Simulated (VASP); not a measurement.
# Zr3Pb2 (P6_3/mmc) in VASP: single point with PBEsol

Aim: the single point of Zr3Pb2 with PBEsol.

All numbers are computed with VASP 6.6.1; they aren't measurements. Logs are shortened: lines on timing, memory, paths and dates and some standing lists are left out, and cuts for length are marked.

**1. The cell of the first run**

The structure is hexagonal, space group P6_3/mmc (No. 194). The conventional cell has a = 3.225 Å, b = 3.225 Å, c = 26.152 Å, α = 90.00°, β = 90.00°, γ = 120.00°. Zr (site symmetry 3m) has 7 Zr at 2.94 to 3.22 Å and 3 Pb at 3.14 Å within 3.9 Å. Zr (site symmetry -3m) has 6 Pb at 3.15 Å and 6 Zr at 3.22 Å within 4.1 Å. Within 4.1 Å of Pb (site symmetry 3m) lie 6 Zr at 3.14 to 3.15 Å and 6 Pb at 3.22 Å.

**2. Single point, PBEsol**

File INCAR:

```
SYSTEM = Zr3Pb2
ALGO = Normal
EDIFF = 1E-6
ENCUT = 500
GGA = PS
GGA_COMPAT = .False.
ISIF = 2
ISMEAR = 0
LASPH = .True.
LCHARG = .False.
LREAL = .False.
LWAVE = .False.
NBANDS = 75
NELM = 120
PREC = Accurate
SIGMA = 0.1
```

File KPOINTS:

```
k-points
0
Gamma
  12 12 2
  0 0 0
```

File POSCAR:

```
Zr3Pb2
1.0
    3.2245792800      0.0000000000      0.0000000000
   -1.6122896400      2.7925675730      0.0000000000
    0.0000000000      0.0000000000     26.1522714504
Zr Pb
6 4
Direct
    0.3333333333      0.6666666667      0.8061635003
    0.6666666667      0.3333333333      0.3061635003
    0.6666666667      0.3333333333      0.1938364997
    0.3333333333      0.6666666667      0.6938364997
    0.0000000000      0.0000000000      0.0000000000
    0.0000000000      0.0000000000      0.5000000000
    0.6666666667      0.3333333333      0.9029897262
    0.3333333333      0.6666666667      0.4029897262
    0.6666666667      0.3333333333      0.5970102738
    0.3333333333      0.6666666667      0.0970102738
```

Potentials or basis: VASP PAW PBE potentials, release 64 (Zr_sv, Pb_d).

On the command line:

```bash
cat potpaw_PBE.64/Zr_sv/POTCAR potpaw_PBE.64/Pb_d/POTCAR > POTCAR
mpirun -np 1 vasp_std > vasp.out
```

OUTCAR:

```text
SYSTEM = Zr3Pb2
   EDIFF = 1E-6
   ENCUT = 500
   GGA = PS
   ISIF = 2
   ISMEAR = 0
   LASPH = .True.
   LREAL = .False.
   NELM = 120
   PREC = Accurate

 ion  position               nearest neighbor table
   1  0.333  0.667  0.806-   4 2.94   7 3.14   7 3.14   7 3.14
   2  0.667  0.333  0.306-   3 2.94   8 3.14   8 3.14   8 3.14
   3  0.667  0.333  0.194-   2 2.94  10 3.14  10 3.14  10 3.14
   4  0.333  0.667  0.694-   1 2.94   9 3.14   9 3.14   9 3.14
   5  0.000  0.000  0.000-   7 3.15  10 3.15   7 3.15  10 3.15   7 3.15  10 3.15
   6  0.000  0.000  0.500-   8 3.15   9 3.15   9 3.15   8 3.15   9 3.15   8 3.15
   7  0.667  0.333  0.903-   1 3.14   1 3.14   1 3.14   5 3.15   5 3.15   5 3.15
   8  0.333  0.667  0.403-   2 3.14   2 3.14   2 3.14   6 3.15   6 3.15   6 3.15
   9  0.667  0.333  0.597-   4 3.14   4 3.14   4 3.14   6 3.15   6 3.15   6 3.15
  10  0.333  0.667  0.097-   3 3.14   3 3.14   3 3.14   5 3.15   5 3.15   5 3.15

  LATTYP: Found a hexagonal cell.
 ALAT       =     3.2245792800
 C/A-ratio  =     8.1102894919

  Lattice vectors:

 A1 = (   3.2245792800,   0.0000000000,   0.0000000000)
 A2 = (  -1.6122896400,   2.7925675730,   0.0000000000)
 A3 = (   0.0000000000,   0.0000000000,  26.1522714504)

Analysis of symmetry for initial positions (statically):
=====================================================================
 Subroutine PRICEL returns:
 Original cell was already a primitive cell.

 Routine SETGRP: Setting up the symmetry group for a
 hexagonal supercell.

 Subroutine GETGRP returns: Found 24 space group operations
 (whereof 12 operations were pure point group operations)
 out of a pool of 24 trial point group operations.

The static configuration has the point symmetry D_3d.
 The point group associated with its full space group is D_6h.

Analysis of symmetry for dynamics (positions and initial velocities):
=====================================================================
 Subroutine PRICEL returns:
 Original cell was already a primitive cell.

 Routine SETGRP: Setting up the symmetry group for a
 hexagonal supercell.

 Subroutine GETGRP returns: Found 24 space group operations
 (whereof 12 operations were pure point group operations)
 out of a pool of 24 trial point group operations.

The dynamic configuration has the point symmetry D_3d.
 The point group associated with its full space group is D_6h.

 Subroutine INISYM returns: Found 24 space group operations
 (whereof 12 operations are pure point group operations),
 and found     1 'primitive' translations

----------------------------------------------------------------------------------------

                                     Primitive cell

  volume of cell :     235.4974

  direct lattice vectors                    reciprocal lattice vectors
     3.224579280  0.000000000  0.000000000     0.310117976  0.179046697  0.000000000
    -1.612289640  2.792567573  0.000000000     0.000000000  0.358093394  0.000000000
     0.000000000  0.000000000 26.152271450     0.000000000  0.000000000  0.038237596

  length of vectors
     3.224579280  3.224579280 26.152271450     0.358093394  0.358093394  0.038237596

  position of ions in fractional coordinates (direct lattice)
     0.333333333  0.666666667  0.806163500
     0.666666667  0.333333333  0.306163500
     0.666666667  0.333333333  0.193836500
     0.333333333  0.666666667  0.693836500
     0.000000000  0.000000000  0.000000000
     0.000000000  0.000000000  0.500000000
     0.666666667  0.333333333  0.902989726
     0.333333333  0.666666667  0.402989726
     0.666666667  0.333333333  0.597010274
     0.333333333  0.666666667  0.097010274

  ion indices of the primitive-cell ions
   primitive index   ion index
                 1           1
                 2           2
                 3           3
                 4           4
                 5           5
                 6           6
                 7           7
                 8           8
                 9           9
                10          10

----------------------------------------------------------------------------------------

 KPOINTS: k-points

Automatic generation of k-mesh.
 Grid dimensions read from file:
 generate k-points for:   12   12    2

 Generating k-lattice:

  Cartesian coordinates                     Fractional coordinates (reciprocal lattice)
     0.025843165  0.014920558  0.000000000     0.083333333 -0.000000000  0.000000000
     0.000000000  0.029841116  0.000000000     0.000000000  0.083333333  0.000000000
     0.000000000  0.000000000  0.019118798     0.000000000  0.000000000  0.500000000

  Length of vectors
     0.029841116  0.029841116  0.019118798

  Shift w.r.t. Gamma in fractional coordinates (k-lattice)
     0.000000000  0.000000000  0.000000000

 Subroutine IBZKPT returns following result:
 ===========================================

 Found     38 irreducible k-points:

 Following reciprocal coordinates:
            Coordinates               Weight
  0.000000  0.000000  0.000000      1.000000
  0.083333 -0.000000  0.000000      6.000000
  0.166667 -0.000000  0.000000      6.000000
  0.250000 -0.000000  0.000000      6.000000
  0.333333 -0.000000  0.000000      6.000000
  0.416667 -0.000000  0.000000      6.000000
[... 16 lines left out ...]
  0.250000 -0.000000  0.500000      6.000000
  0.333333 -0.000000  0.500000      6.000000
 [... further k-points ...]
   k-points           NKPTS =     38   k-points in BZ     NKDIM =     38   number of bands    NBANDS=     75
   number of dos      NEDOS =    301   number of ions     NIONS =     10
   total plane-waves  NPLWV = 110592
   dimension x,y,z NGX =    24 NGY =   24 NGZ =  192
   dimension x,y,z NGXF=    48 NGYF=   48 NGZF=  384
   ions per type =               6   4
   NGX,Y,Z   is equivalent  to a cutoff of  12.37, 12.37, 12.21 a.u.
   NGXF,Y,Z  is equivalent  to a cutoff of  24.75, 24.75, 24.41 a.u.
 SYSTEM =  Zr3Pb2
   PREC   = accura    normal or accurate (medium, high low for compatibility)
   ISTART =      0    job   : 0-new  1-cont  2-samecut
   ICHARG =      2    charge: 1-file 2-atom 10-const
   ISPIN  =      1    spin polarized calculation?
   LNONCOLLINEAR =      F non collinear calculations
   LSORBIT =      F    spin-orbit coupling
   LASPH  =      T    aspherical Exc in radial PAW
   ENCUT  =  500.0 eV  36.75 Ry    6.06 a.u.   5.88  5.88 47.68*2*pi/ulx,y,z
   NELM   =    120;   NELMIN=  2; NELMDL= -5     # of ELM steps
   EDIFF  = 0.1E-05   stopping-criterion for ELM
   LREAL  =      F    real-space projection
   EDIFFG = 0.1E-04   stopping-criterion for IOM
   NSW    =      0    number of steps for IOM
   IBRION =     -1    ionic relax: 0-MD 1-quasi-New 2-CG
   NFREE  =      0    steps in history (QN), initial steepest desc. (CG)
   ISIF   =      2    stress and relaxation
   ISYM   =      2    0-nonsym 1-usesym 2-fastsym
   POTIM  = 0.5000    time-step for ionic-motion
   TEBEG  =    0.0;   TEEND  =   0.0 temperature during run
   PSTRESS=    0.0 pullay stress
   NELECT =     128.0000    total number of electrons
   NUPDOWN=      -1.0000    fix difference up-down
   EMIN   =  10.00;   EMAX   =-10.00  energy-range for DOS
   EFERMI =   0.00;   METHOD = LEGACY
   ISMEAR =     0;   SIGMA  =   0.10  broadening in eV -4-tet -1-fermi 0-gaus
   EFERMI_NEDOS =   21; number of points for ismear=-14 and -15
   IALGO  =     38    algorithm
   IMIX   =      4    mixing-type and parameters
     AMIX     =   0.40;   BMIX     =  1.00
     AMIX_MAG =   1.60;   BMIX_MAG =  1.00
  volume/ion in A,a.u.               =      23.55       158.92
  Fermi-wavevector in a.u.,A,eV,Ry     =   1.336030  2.524730 24.286063  1.784975
  Thomas-Fermi vector in A             =   2.464688
   LORBIT       =      0    0 simple, 1 ext, 2 COOP (PROOUT), +10 PAW based schemes
   GGA     = PS    functional components
   LHFCALC =     F    Hartree Fock is set to
   AEXX    =    0.0000 exact exchange contribution
   IVDW    =     0    specifies the selected vdW correction
   LEPSILON=     F    determine dielectric tensor
   LRPA    =     F    only Hartree local field effects (RPA)
 non-spin polarized calculation
 Gauss-broadening in eV      SIGMA  =   0.10
  energy-cutoff  :      500.00
  volume of cell :      235.50
 maximum number of plane-waves:      6024
 NGX is ok and might be reduce to    24
   NGX = 11   NGY = 11   NGZ = 95

 number of electron     127.9999989 magnetization

 Free energy of the ion-electron system (eV)
  ---------------------------------------------------
  ext. energy  EPLUGINS =         0.00000000
  ---------------------------------------------------
  free energy    TOTEN  =       -70.11975222 eV

  energy without entropy =      -70.08846209  energy(sigma->0) =      -70.10410715

 E-fermi :   9.3444     XC(G=0): -11.3281

 val. band max:        9.3325160918   @ k =   0.2500   0.1667   0.0000
 cond. band min:       9.3528225339   @ k =   0.1667   0.1667   0.5000
 fundamental gap:      0.0203064421
 Fermi energy:         9.3443643540

 k-point     1 :       0.0000    0.0000    0.0000
  band No.  band energies     occupation
      1     -39.6081      2.00000
      2     -39.6081      2.00000
      3     -39.4805      2.00000
      4     -39.4805      2.00000
      5     -39.4169      2.00000
      6     -39.4169      2.00000
[... 67 lines left out ...]
     74      11.8696      0.00000
     75      11.8747      0.00000

 k-point     2 :       0.0833   -0.0000    0.0000
  band No.  band energies     occupation
      1     -39.6023      2.00000
      2     -39.6023      2.00000
      3     -39.4747      2.00000
      4     -39.4747      2.00000
      5     -39.4112      2.00000
      6     -39.4112      2.00000
[... 1708 lines left out ...]
 k-point    24 :       0.3333   -0.0000    0.5000
  band No.  band energies     occupation
      1     -39.5427      2.00000
      2     -39.5427      2.00000
      3     -39.4152      2.00000
      4     -39.4152      2.00000
      5     -39.3531      2.00000
      6     -39.3531      2.00000
[... 67 lines left out ...]
     74      11.1998      0.00000
     75      11.6456      0.00000

 [... further k-points ...]

------------------------ aborting loop because EDIFF is reached ----------------------------------------

  FORCE on cell =-STRESS in cart. coord.  units (eV):
  Direction    XX          YY          ZZ          XY          YZ          ZX
  --------------------------------------------------------------------------------------
  -------------------------------------------------------------------------------------
  Total       -0.0117011     -0.0117011      0.0370749      0.0000000      0.0000000     -0.0000000
  in kB       -0.0796067     -0.0796067      0.2522345      0.0000000      0.0000000     -0.0000000
  external PRESSURE =       0.0310070 kB  Pullay stress =       0.0000000 kB

 VOLUME and BASIS-vectors are now :
 -----------------------------------------------------------------------------
  energy-cutoff  :      500.00
  volume of cell :      235.50
      direct lattice vectors                 reciprocal lattice vectors
     3.224579280  0.000000000  0.000000000     0.310117976  0.179046697  0.000000000
    -1.612289640  2.792567573  0.000000000     0.000000000  0.358093394  0.000000000
     0.000000000  0.000000000 26.152271450     0.000000000  0.000000000  0.038237596

 POSITION                                       TOTAL-FORCE (eV/Angst)
 -----------------------------------------------------------------------------------
     -0.00000      1.86171     21.08301        -0.000000      0.000000      0.005102
      1.61229      0.93086      8.00687         0.000000      0.000000      0.005102
      1.61229      0.93086      5.06926         0.000000     -0.000000     -0.005102
     -0.00000      1.86171     18.14540        -0.000000      0.000000     -0.005102
      0.00000      0.00000      0.00000         0.000000     -0.000000     -0.000000
      0.00000      0.00000     13.07614        -0.000000     -0.000000     -0.000000
      1.61229      0.93086     23.61523         0.000000     -0.000000     -0.000609
     -0.00000      1.86171     10.53910        -0.000000     -0.000000     -0.000609
      1.61229      0.93086     15.61317         0.000000      0.000000      0.000609
     -0.00000      1.86171      2.53704        -0.000000      0.000000      0.000609
 -----------------------------------------------------------------------------------
    total drift:                               -0.000001      0.000001     -0.000000

  FREE ENERGIE OF THE ION-ELECTRON SYSTEM (eV)
  ---------------------------------------------------
  free  energy   TOTEN  =       -70.1197522154 eV

  energy  without entropy=      -70.0884620854  energy(sigma->0) =      -70.10410715
```

Wall time 20 min (1 thread of Intel Xeon 8259CL, shared host); peak memory 0.59 GiB.

What came out:

* Free energy: -70.1198 eV
* Pressure: 0.0 GPa
* Largest force: 0.005 eV/Å
* Band gap on the k mesh: zero (bands 64 and 65 overlap by 1.34 eV)

Forces in eV/Å, atoms in the order of the input:
```
Zr   0.000  0.000  0.005
Zr   0.000  0.000  0.005
Zr   0.000  0.000 -0.005
Zr   0.000  0.000 -0.005
Zr   0.000  0.000  0.000
Zr   0.000  0.000  0.000
Pb   0.000  0.000 -0.001
Pb   0.000  0.000 -0.001
Pb   0.000  0.000  0.001
Pb   0.000  0.000  0.001
```

Caveat: the PAW data sets were made with another functional, which shifts forces and pressure a little; spin-orbit coupling is left out, which moves the levels of the heavy elements.

The gap in the log of VASP goes by the Fermi energy; the results here count the filled bands.